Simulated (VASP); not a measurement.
# Dynamics of NiGe at finite temperature, part 3 of 3

Wanted: temperature, pressure and structure of NiGe along a short trajectory. The start is a cell from a database of measured crystal structures.

VASP 6.6.1; PBE, spin-polarised from a ferromagnetic start; plane waves and PAW (Ge, Ni).

So far. Step 2 (Relax the host): The run ended after 7 ionic steps, 0.043 eV below its first step, once forces and stress met EDIFFG = -0.02.

### Step 3. Molecular dynamics (continued)

OUTCAR, selected parts (step 3):

```text
 Found      8 irreducible k-points:

   k-points           NKPTS =      8   k-points in BZ     NKDIM =      8   number of bands    NBANDS=    136

   dimension x,y,z NGX =    32 NGY =   32 NGZ =   32
   dimension x,y,z NGXF=    64 NGYF=   64 NGZF=   64

   ENCUT  =  230.0 eV  16.90 Ry    4.11 a.u.  10.79 10.79 10.79*2*pi/ulx,y,z

   NELECT =     224.0000    total number of electrons

 E-fermi :   7.5888

 spin component 1
 k-point     1 :       0.0000    0.0000    0.0000
  band No.  band energies     occupation
    ...
    106       6.4781      1.00000
    107       6.5156      1.00000
    108       6.5519      1.00000
    109       6.7835      1.00000
    110       7.1483      0.99996
    111       7.6099      0.37974
    112       7.7617      0.01775
    113       7.7873      0.00989
    114       7.8415      0.00283
    115       7.8968      0.00079
    ...

 k-point     2 :       0.5000    0.0000   -0.0000
  band No.  band energies     occupation
    ...
    109       6.9679      1.00000
    110       7.0698      0.99999
    111       7.1519      0.99996
    112       7.1933      0.99990
    113       7.5370      0.76884
    114       7.6125      0.36566
    115       7.9354      0.00032
    116       8.0523      0.00002
    117       8.1963      0.00000
    118       8.2201      0.00000
    ...

 k-point     3 :       0.0000    0.5000    0.5000
  band No.  band energies     occupation
    ...
    110       7.1286      0.99998
    111       7.1339      0.99997
    112       7.2581      0.99953
    113       7.4417      0.96811
    114       7.5800      0.55067
    115       7.9517      0.00022
    116       8.0754      0.00001
    117       8.0861      0.00001
    118       8.2550      0.00000
    119       8.6829      0.00000
    ...

 k-point     4 :       0.0000    0.5000   -0.0000
  band No.  band energies     occupation
    ...
    106       6.2828      1.00000
    107       6.4563      1.00000
    108       6.5002      1.00000
    109       6.9225      1.00000
    110       6.9921      1.00000
    111       7.7058      0.06211
    112       7.7458      0.02548
    113       7.7858      0.01023
    114       7.8267      0.00398
    115       7.8681      0.00153
    ...

  Total      -21.9865684    -30.1290858    -26.2200557     -2.4587181      0.3159854     -2.7386949
  in kB      -80.0491543   -109.6946008    -95.4625227     -8.9517517      1.1504461     -9.9710971
  external PRESSURE =     -95.0687593 kB  Pullay stress =       0.0000000 kB

  energy-cutoff  :      230.00
  volume of cell :      440.06
      direct lattice vectors                 reciprocal lattice vectors
    -5.462638828  3.427422559  5.875991455     0.000000000  0.145882217  0.085092023
     5.462638828 -3.427422559  5.875991455     0.091530855  0.000000000  0.085092023
     5.462638828  3.427422559 -5.875991455     0.091530855  0.145882217  0.000000000

 POSITION                                       TOTAL-FORCE (eV/Angst)
 -----------------------------------------------------------------------------------
      1.66672      2.57505      5.36990         0.351535      0.554503      0.003765
      1.74835      2.69621     -0.44434        -0.255942     -0.507608     -0.487823
      1.67200     -0.89856      5.31560         0.870476      0.105978     -0.116595
     -3.88557      2.54276      5.26633         0.339945     -0.184435      0.630207
      3.69725      0.67216      0.37508        -0.454114      0.698207      1.011035
      3.71096      0.96210      6.47460         0.035924     -0.942381     -0.090764
      3.70403      4.33456      0.41004        -0.115145      0.009838      1.071497
      9.16418      0.83502      0.35516         0.021126      0.601877      1.155114
      1.04690      0.93930      2.60988         0.216397     -0.937664     -0.905253
      1.03553      0.82766      8.21827        -0.075429      0.745141      0.594802
      0.95233      4.22467      2.63768         0.399056      0.941111     -1.057879
      6.55327      0.83255      2.31678         0.146454     -0.479986      0.722009
      4.56452      2.57397      3.33869        -0.712581     -0.086304     -0.065693
      4.24006      2.59002     -2.38973         2.254340     -0.606532      0.838193
      4.59434     -0.86698      3.42939        -0.840126      0.084230     -0.262641
     -0.91427      2.50517      3.42906        -0.603447      0.516287     -0.338291
      2.69044      2.74001      1.88689         0.365778     -0.719020     -0.458281
      8.24089     -0.77904      1.92871        -1.423139      0.014850     -1.448541
      2.61928     -0.74515      2.00358         0.408477     -0.598757     -0.568110
      2.59994     -0.73929      7.74078         1.361942     -0.998078     -0.545204
      2.74084      1.09942      4.13045         0.659391     -1.281780     -0.466207
     -2.58357      4.20714      3.90673        -1.058010     -0.164248      0.881222
      2.90930      4.27088      3.95735        -0.447351      0.132407      0.501464
      2.93655      4.41375     -1.87183        -1.728473     -0.027059      0.038295
     -0.02843      0.67647      4.78697         0.668306      0.416818      0.198785
      5.48016     -2.66842      4.83174         0.578165      0.830209     -0.675874
      5.49746      0.76664     -1.01489        -0.174794      0.715668     -0.458878
      5.26175      0.90164      4.82448         1.286933     -0.339919     -0.152598
      5.53548      2.46430      1.11859        -1.252921      0.383081     -0.645810
     -0.11096      6.00498      1.14703         0.778043      0.232617      0.308235
      0.00018      2.43353      6.81982        -0.602996      0.452245      1.317678
      0.09798      2.46374      1.17717        -1.017628      0.440015     -0.510413
 -----------------------------------------------------------------------------------
    total drift:                               -0.019807      0.001312      0.017446

  FREE ENERGIE OF THE ION-ELECTRON SYSTEM (eV)
  ---------------------------------------------------
  free  energy   TOTEN  =      -165.2194298429 eV

  energy  without entropy=     -165.1504353561  energy(sigma->0) =     -165.18493260

[... 9 further parts left out ...]
```

The magnetic state follows from one typed start and may not be the lowest.

Rows from the run:

| time (fs) | T (K) | potential (meV/atom) | conserved (meV/atom) |
| --- | --- | --- | --- |
| 2.0 | 500 | 0.0 | 0.00 |
| 30.0 | 168 | 43.5 | 0.07 |
| 58.0 | 308 | 37.4 | 0.05 |
| 86.0 | 501 | 58.7 | 0.06 |
| 114.0 | 700 | 89.7 | 0.06 |
| 142.0 | 799 | 127.1 | 0.06 |
| 170.0 | 650 | 151.4 | 0.19 |
| 198.0 | 870 | 94.7 | 0.26 |
| 224.0 | 495 | 84.4 | 0.41 |
| 252.0 | 457 | 44.3 | 0.43 |
| 280.0 | 301 | 29.1 | 0.49 |
| 308.0 | 235 | 25.0 | 0.50 |
| 336.0 | 232 | 26.0 | 0.52 |
| 364.0 | 278 | 33.4 | 0.54 |
| 392.0 | 509 | 43.0 | 0.53 |
| 420.0 | 574 | 88.4 | 0.58 |

Mean square displacement at the end: Ge 0.025 Å², Ni 0.035 Å².

Positions (Å) and forces (eV/Å) at 420.0 fs:

```xyz
32
Lattice="-5.463 3.427 5.876 5.463 -3.427 5.876 5.463 3.427 -5.876" Properties=species:S:1:pos:R:3:forces:R:3 pbc="T T T"
Ge    1.667    2.575    5.370    0.352    0.555    0.004
Ge    1.748    2.696   -0.444   -0.256   -0.508   -0.488
Ge    1.672   -0.899    5.316    0.870    0.106   -0.117
Ge   -3.886    2.543    5.266    0.340   -0.184    0.630
Ge    3.697    0.672    0.375   -0.454    0.698    1.011
Ge    3.711    0.962    6.475    0.036   -0.942   -0.091
Ge    3.704    4.335    0.410   -0.115    0.010    1.071
Ge    9.164    0.835    0.355    0.021    0.602    1.155
Ge    1.047    0.939    2.610    0.216   -0.938   -0.905
Ge    1.036    0.828    8.218   -0.075    0.745    0.595
Ge    0.952    4.225    2.638    0.399    0.941   -1.058
Ge    6.553    0.833    2.317    0.146   -0.480    0.722
Ge    4.565    2.574    3.339   -0.713   -0.086   -0.066
Ge    4.240    2.590   -2.390    2.254   -0.607    0.838
Ge    4.594   -0.867    3.429   -0.840    0.084   -0.263
Ge   -0.914    2.505    3.429   -0.603    0.516   -0.338
Ni    2.690    2.740    1.887    0.366   -0.719   -0.458
Ni    8.241   -0.779    1.929   -1.423    0.015   -1.449
Ni    2.619   -0.745    2.004    0.408   -0.599   -0.568
Ni    2.600   -0.739    7.741    1.362   -0.998   -0.545
Ni    2.741    1.099    4.130    0.659   -1.282   -0.466
Ni   -2.584    4.207    3.907   -1.058   -0.164    0.881
Ni    2.909    4.271    3.957   -0.447    0.132    0.501
Ni    2.937    4.414   -1.872   -1.728   -0.027    0.038
Ni   -0.028    0.676    4.787    0.668    0.417    0.199
Ni    5.480   -2.668    4.832    0.578    0.830   -0.676
Ni    5.497    0.767   -1.015   -0.175    0.716   -0.459
Ni    5.262    0.902    4.824    1.287   -0.340   -0.153
Ni    5.535    2.464    1.119   -1.253    0.383   -0.646
Ni   -0.111    6.005    1.147    0.778    0.233    0.308
Ni    0.000    2.434    6.820   -0.603    0.452    1.318
Ni    0.098    2.464    1.177   -1.018    0.440   -0.510
```

Numbers from this step:

- electronic cycles: 855
- electrons: 224
- mean temperature over the second half: 373.3 K
- mean potential energy over the second half: -5.208 eV/atom
- drift of conserved energy: 0.8241 meV/atom/ps

Second half of the stage. Table of pair distribution g(r) by r; read off at these points:

| r (Å) | Ge-Ge | Ge-Ni | Ni-Ni |
| --- | --- | --- | --- |
| 0.04 | 0 | 0 | 0 |
| 0.21 | 0 | 0 | 0 |
| 0.47 | 0 | 0 | 0 |
| 0.64 | 0 | 0 | 0 |
| 0.90 | 0 | 0 | 0 |
| 1.07 | 0 | 0 | 0 |
| 1.24 | 0 | 0 | 0 |
| 1.50 | 0 | 0 | 0 |
| 1.67 | 0 | 0 | 0 |
| 1.84 | 0 | 0 | 0 |
| 2.10 | 0 | 0 | 0 |
| 2.27 | 0 | 2.16 | 0 |
| 2.53 | 0 | 5.55 | 0.114 |
| 2.70 | 0.725 | 0.394 | 2.14 |
| 2.87 | 2.17 | 0.017 | 3.76 |
| 3.13 | 0.121 | 0 | 0.102 |
| 3.30 | 2.83 | 0 | 0.729 |
| 3.39 | 5.16 | 0.004 | 1.32 |
| 3.47 | 5.05 | 0.091 | 1.23 |
| 3.73 | 0.236 | 0.685 | 0.026 |
| 3.90 | 1.08 | 0.3 | 0.3 |
| 4.16 | 0.153 | 2.82 | 0.955 |
| 4.33 | 0 | 1.35 | 4.26 |
| 4.50 | 0.095 | 0.322 | 2.67 |
| 4.76 | 2.39 | 0.484 | 0.081 |
| 4.93 | 0.912 | 1.98 | 0 |
| 5.10 | 0.011 | 1.27 | 0 |
| 5.36 | 0.353 | 1.53 | 0.372 |
| 5.53 | 1.45 | 0.953 | 0.97 |
| 5.79 | 1.86 | 1.36 | 0.812 |
| 5.87 | 3.31 | 0.661 | 1.30 |
| 5.96 | 3.01 | 0.394 | 0.784 |

Beyond half the shortest lattice vector, 3.4 Å, g(r) counts periodic images.

From every step, with the plain mean of all displacements taken off; figures from the saved frames alone differ a little. The mean square displacement by time:

| time (fs) | Ge (Å²) | Ni (Å²) |
| --- | --- | --- |
| 20 | 0.00525 | 0.0074 |
| 40 | 0.0127 | 0.0167 |
| 60 | 0.0167 | 0.0161 |
| 80 | 0.0243 | 0.0156 |
| 100 | 0.0343 | 0.0210 |
| 120 | 0.0432 | 0.0303 |
| 140 | 0.055 | 0.0446 |
| 160 | 0.0606 | 0.0549 |
| 180 | 0.0488 | 0.051 |
| 200 | 0.0341 | 0.0416 |
| 220 | 0.0257 | 0.0326 |
| 240 | 0.0180 | 0.0201 |
| 260 | 0.0112 | 0.01 |
| 280 | 0.0082 | 0.0075 |
| 300 | 0.00695 | 0.00755 |
| 320 | 0.0063 | 0.0082 |
| 340 | 0.0078 | 0.0098 |
| 360 | 0.0106 | 0.00960 |
| 380 | 0.0135 | 0.0104 |
| 400 | 0.0184 | 0.02 |

### Step 4. Molecular dynamics, bad settings

File INCAR:

```
SYSTEM = NiGe
PREC = Normal
ENCUT = 230
EDIFF = 1E-04
NELM = 60
ISMEAR = -1
SIGMA = 0.0431
LREAL = Auto
ALGO = Fast
GGA = PE
NBANDS = 136
ISPIN = 2
MAGMOM = 0 0 0 0 0 0 0 0 0 0 0 0 0 0 0 0 1 1 1 1 1 1 1 1 1 1 1 1 1 1 1 1
LASPH = .TRUE.
LMAXMIX = 4
LWAVE = .FALSE.
LCHARG = .FALSE.
KPAR = 4
IBRION = 0
NSW = 30
POTIM = 16
TEBEG = 600
MDALGO = 1
ANDERSEN_PROB = 0
ISYM = 0
NWRITE = 1
```

File POSCAR:

```
NiGe
1.0
   -5.4626388279      3.4274225593      5.8759914552
    5.4626388279     -3.4274225593      5.8759914552
    5.4626388279      3.4274225593     -5.8759914552
Ge Ni
16 16
Direct
    0.8325871732      0.6127679348      0.5301807615
    0.3325871732      0.1127679348      0.5301807615
    0.3325871732      0.6127679348      0.0301807616
    0.8325871732      0.1127679347      0.0301807615
    0.1674128268      0.3872320653      0.4698192384
    0.6674128268      0.8872320652      0.4698192384
    0.6674128268      0.3872320653      0.9698192384
    0.1674128268      0.8872320652      0.9698192384
    0.3325871732      0.3024064116      0.2198192384
    0.8325871732      0.8024064117      0.2198192384
    0.8325871732      0.3024064116      0.7198192384
    0.3325871732      0.8024064117      0.7198192384
    0.6674128268      0.6975935884      0.7801807615
    0.1674128268      0.1975935884      0.7801807615
    0.1674128268      0.6975935884      0.2801807615
    0.6674128268      0.1975935884      0.2801807615
    0.5302781731      0.4025438652      0.6222656920
    0.0302781732      0.9025438652      0.6222656920
    0.0302781732      0.4025438652      0.1222656920
    0.5302781732      0.9025438652      0.1222656920
    0.4697218268      0.5974561348      0.3777343080
    0.9697218269      0.0974561349      0.3777343080
    0.9697218268      0.5974561348      0.8777343080
    0.4697218268      0.0974561349      0.8777343080
    0.5302781731      0.4080124812      0.1277343080
    0.0302781731      0.9080124812      0.1277343080
    0.0302781731      0.4080124812      0.6277343080
    0.5302781731      0.9080124812      0.6277343080
    0.4697218268      0.5919875188      0.8722656920
    0.9697218268      0.0919875189      0.8722656920
    0.9697218268      0.5919875188      0.3722656920
    0.4697218268      0.0919875189      0.3722656920
```

File KPOINTS:

```
Automatic mesh
0
Gamma
2 2 2
0 0 0
```

PAW data sets: Ge and Ni (PBE family, release 64).

Started as:

```
> mpirun -np 4 vasp_std
```

What it wrote:

```text
[... set-up lines as in an earlier step ...]
 entering main loop
       N       E                     dE             d eps       ncg     rms          rms(c)
[... 16 cycles as in an earlier step ...]
      1 T=   601. E= -.16564104E+03 F= -.16804853E+03 E0= -.16801833E+03  EK= 0.24075E+01 SP= 0.00E+00 SK= 0.00E+00 mag=      0.002
[... from here on, the cycles between the ionic steps are left out ...]
      2 T=   418. E= -.16556301E+03 F= -.16723611E+03 E0= -.16720108E+03  EK= 0.16731E+01 SP= 0.00E+00 SK= 0.00E+00 mag=      0.000
      3 T=   143. E= -.16542910E+03 F= -.16600080E+03 E0= -.16596157E+03  EK= 0.57170E+00 SP= 0.00E+00 SK= 0.00E+00 mag=      0.000
      4 T=   157. E= -.16549633E+03 F= -.16612491E+03 E0= -.16608578E+03  EK= 0.62858E+00 SP= 0.00E+00 SK= 0.00E+00 mag=      0.000
      5 T=   314. E= -.16556534E+03 F= -.16682477E+03 E0= -.16678853E+03  EK= 0.12594E+01 SP= 0.00E+00 SK= 0.00E+00 mag=     -0.000
      6 T=   352. E= -.16556241E+03 F= -.16697270E+03 E0= -.16693902E+03  EK= 0.14103E+01 SP= 0.00E+00 SK= 0.00E+00 mag=      0.000
[...]
hard stop encountered!  aborting job ...
[...]
|     The electronic self-consistency was not achieved in the given           |
[...]
soft stop encountered!  aborting job ...
   7 F= -.16661082E+03 E0= -.16657630E+03  d E =-.690283E-01  mag=    -0.0000
 deleting file STOPCAR
```

It took 6.8 min on 4 MPI ranks of Intel Xeon Platinum 8259CL at 2.50GHz (Skylake/Cascade Lake), shared host; peak memory 2.5 GiB.

The run had not converged when it was stopped at its time limit. The fault in the input: time step far too long.

### Step 5. Summary of results

| Quantity | Value |
| --- | --- |
| stage 1 (nose, 500 to 500 K) | mean temperature over the second half 373 K |

Over the second half of the last stage the temperature averages 373 K, against a target of 500 K at its end. The stage lasts 418 fs, and over its second half the mean square displacements average 0.013 Å² for Ge and 0.015 Å² for Ni. In the last stage all atoms vibrate about fixed places. The run is short and the cell small, so averages carry sampling noise and a crystal can overheat past its melting point. Pair distances beyond half the cell's width count periodic images.

[Lines on the potential files, build, host, timing and source positions are cut from VASP's logs without a mark.]

[Logs are printed without paths, hosts, clocks, repeated set-up lines and the standing remarks that a program may print on its own settings, such as how far it seeks lower states.]

[Hosts, paths, dates, database ids (printed as entryN), source tags and the programs' standing remarks are cut or masked in the printed files.]

[Runs that stopped without an error message from VASP are left out.]
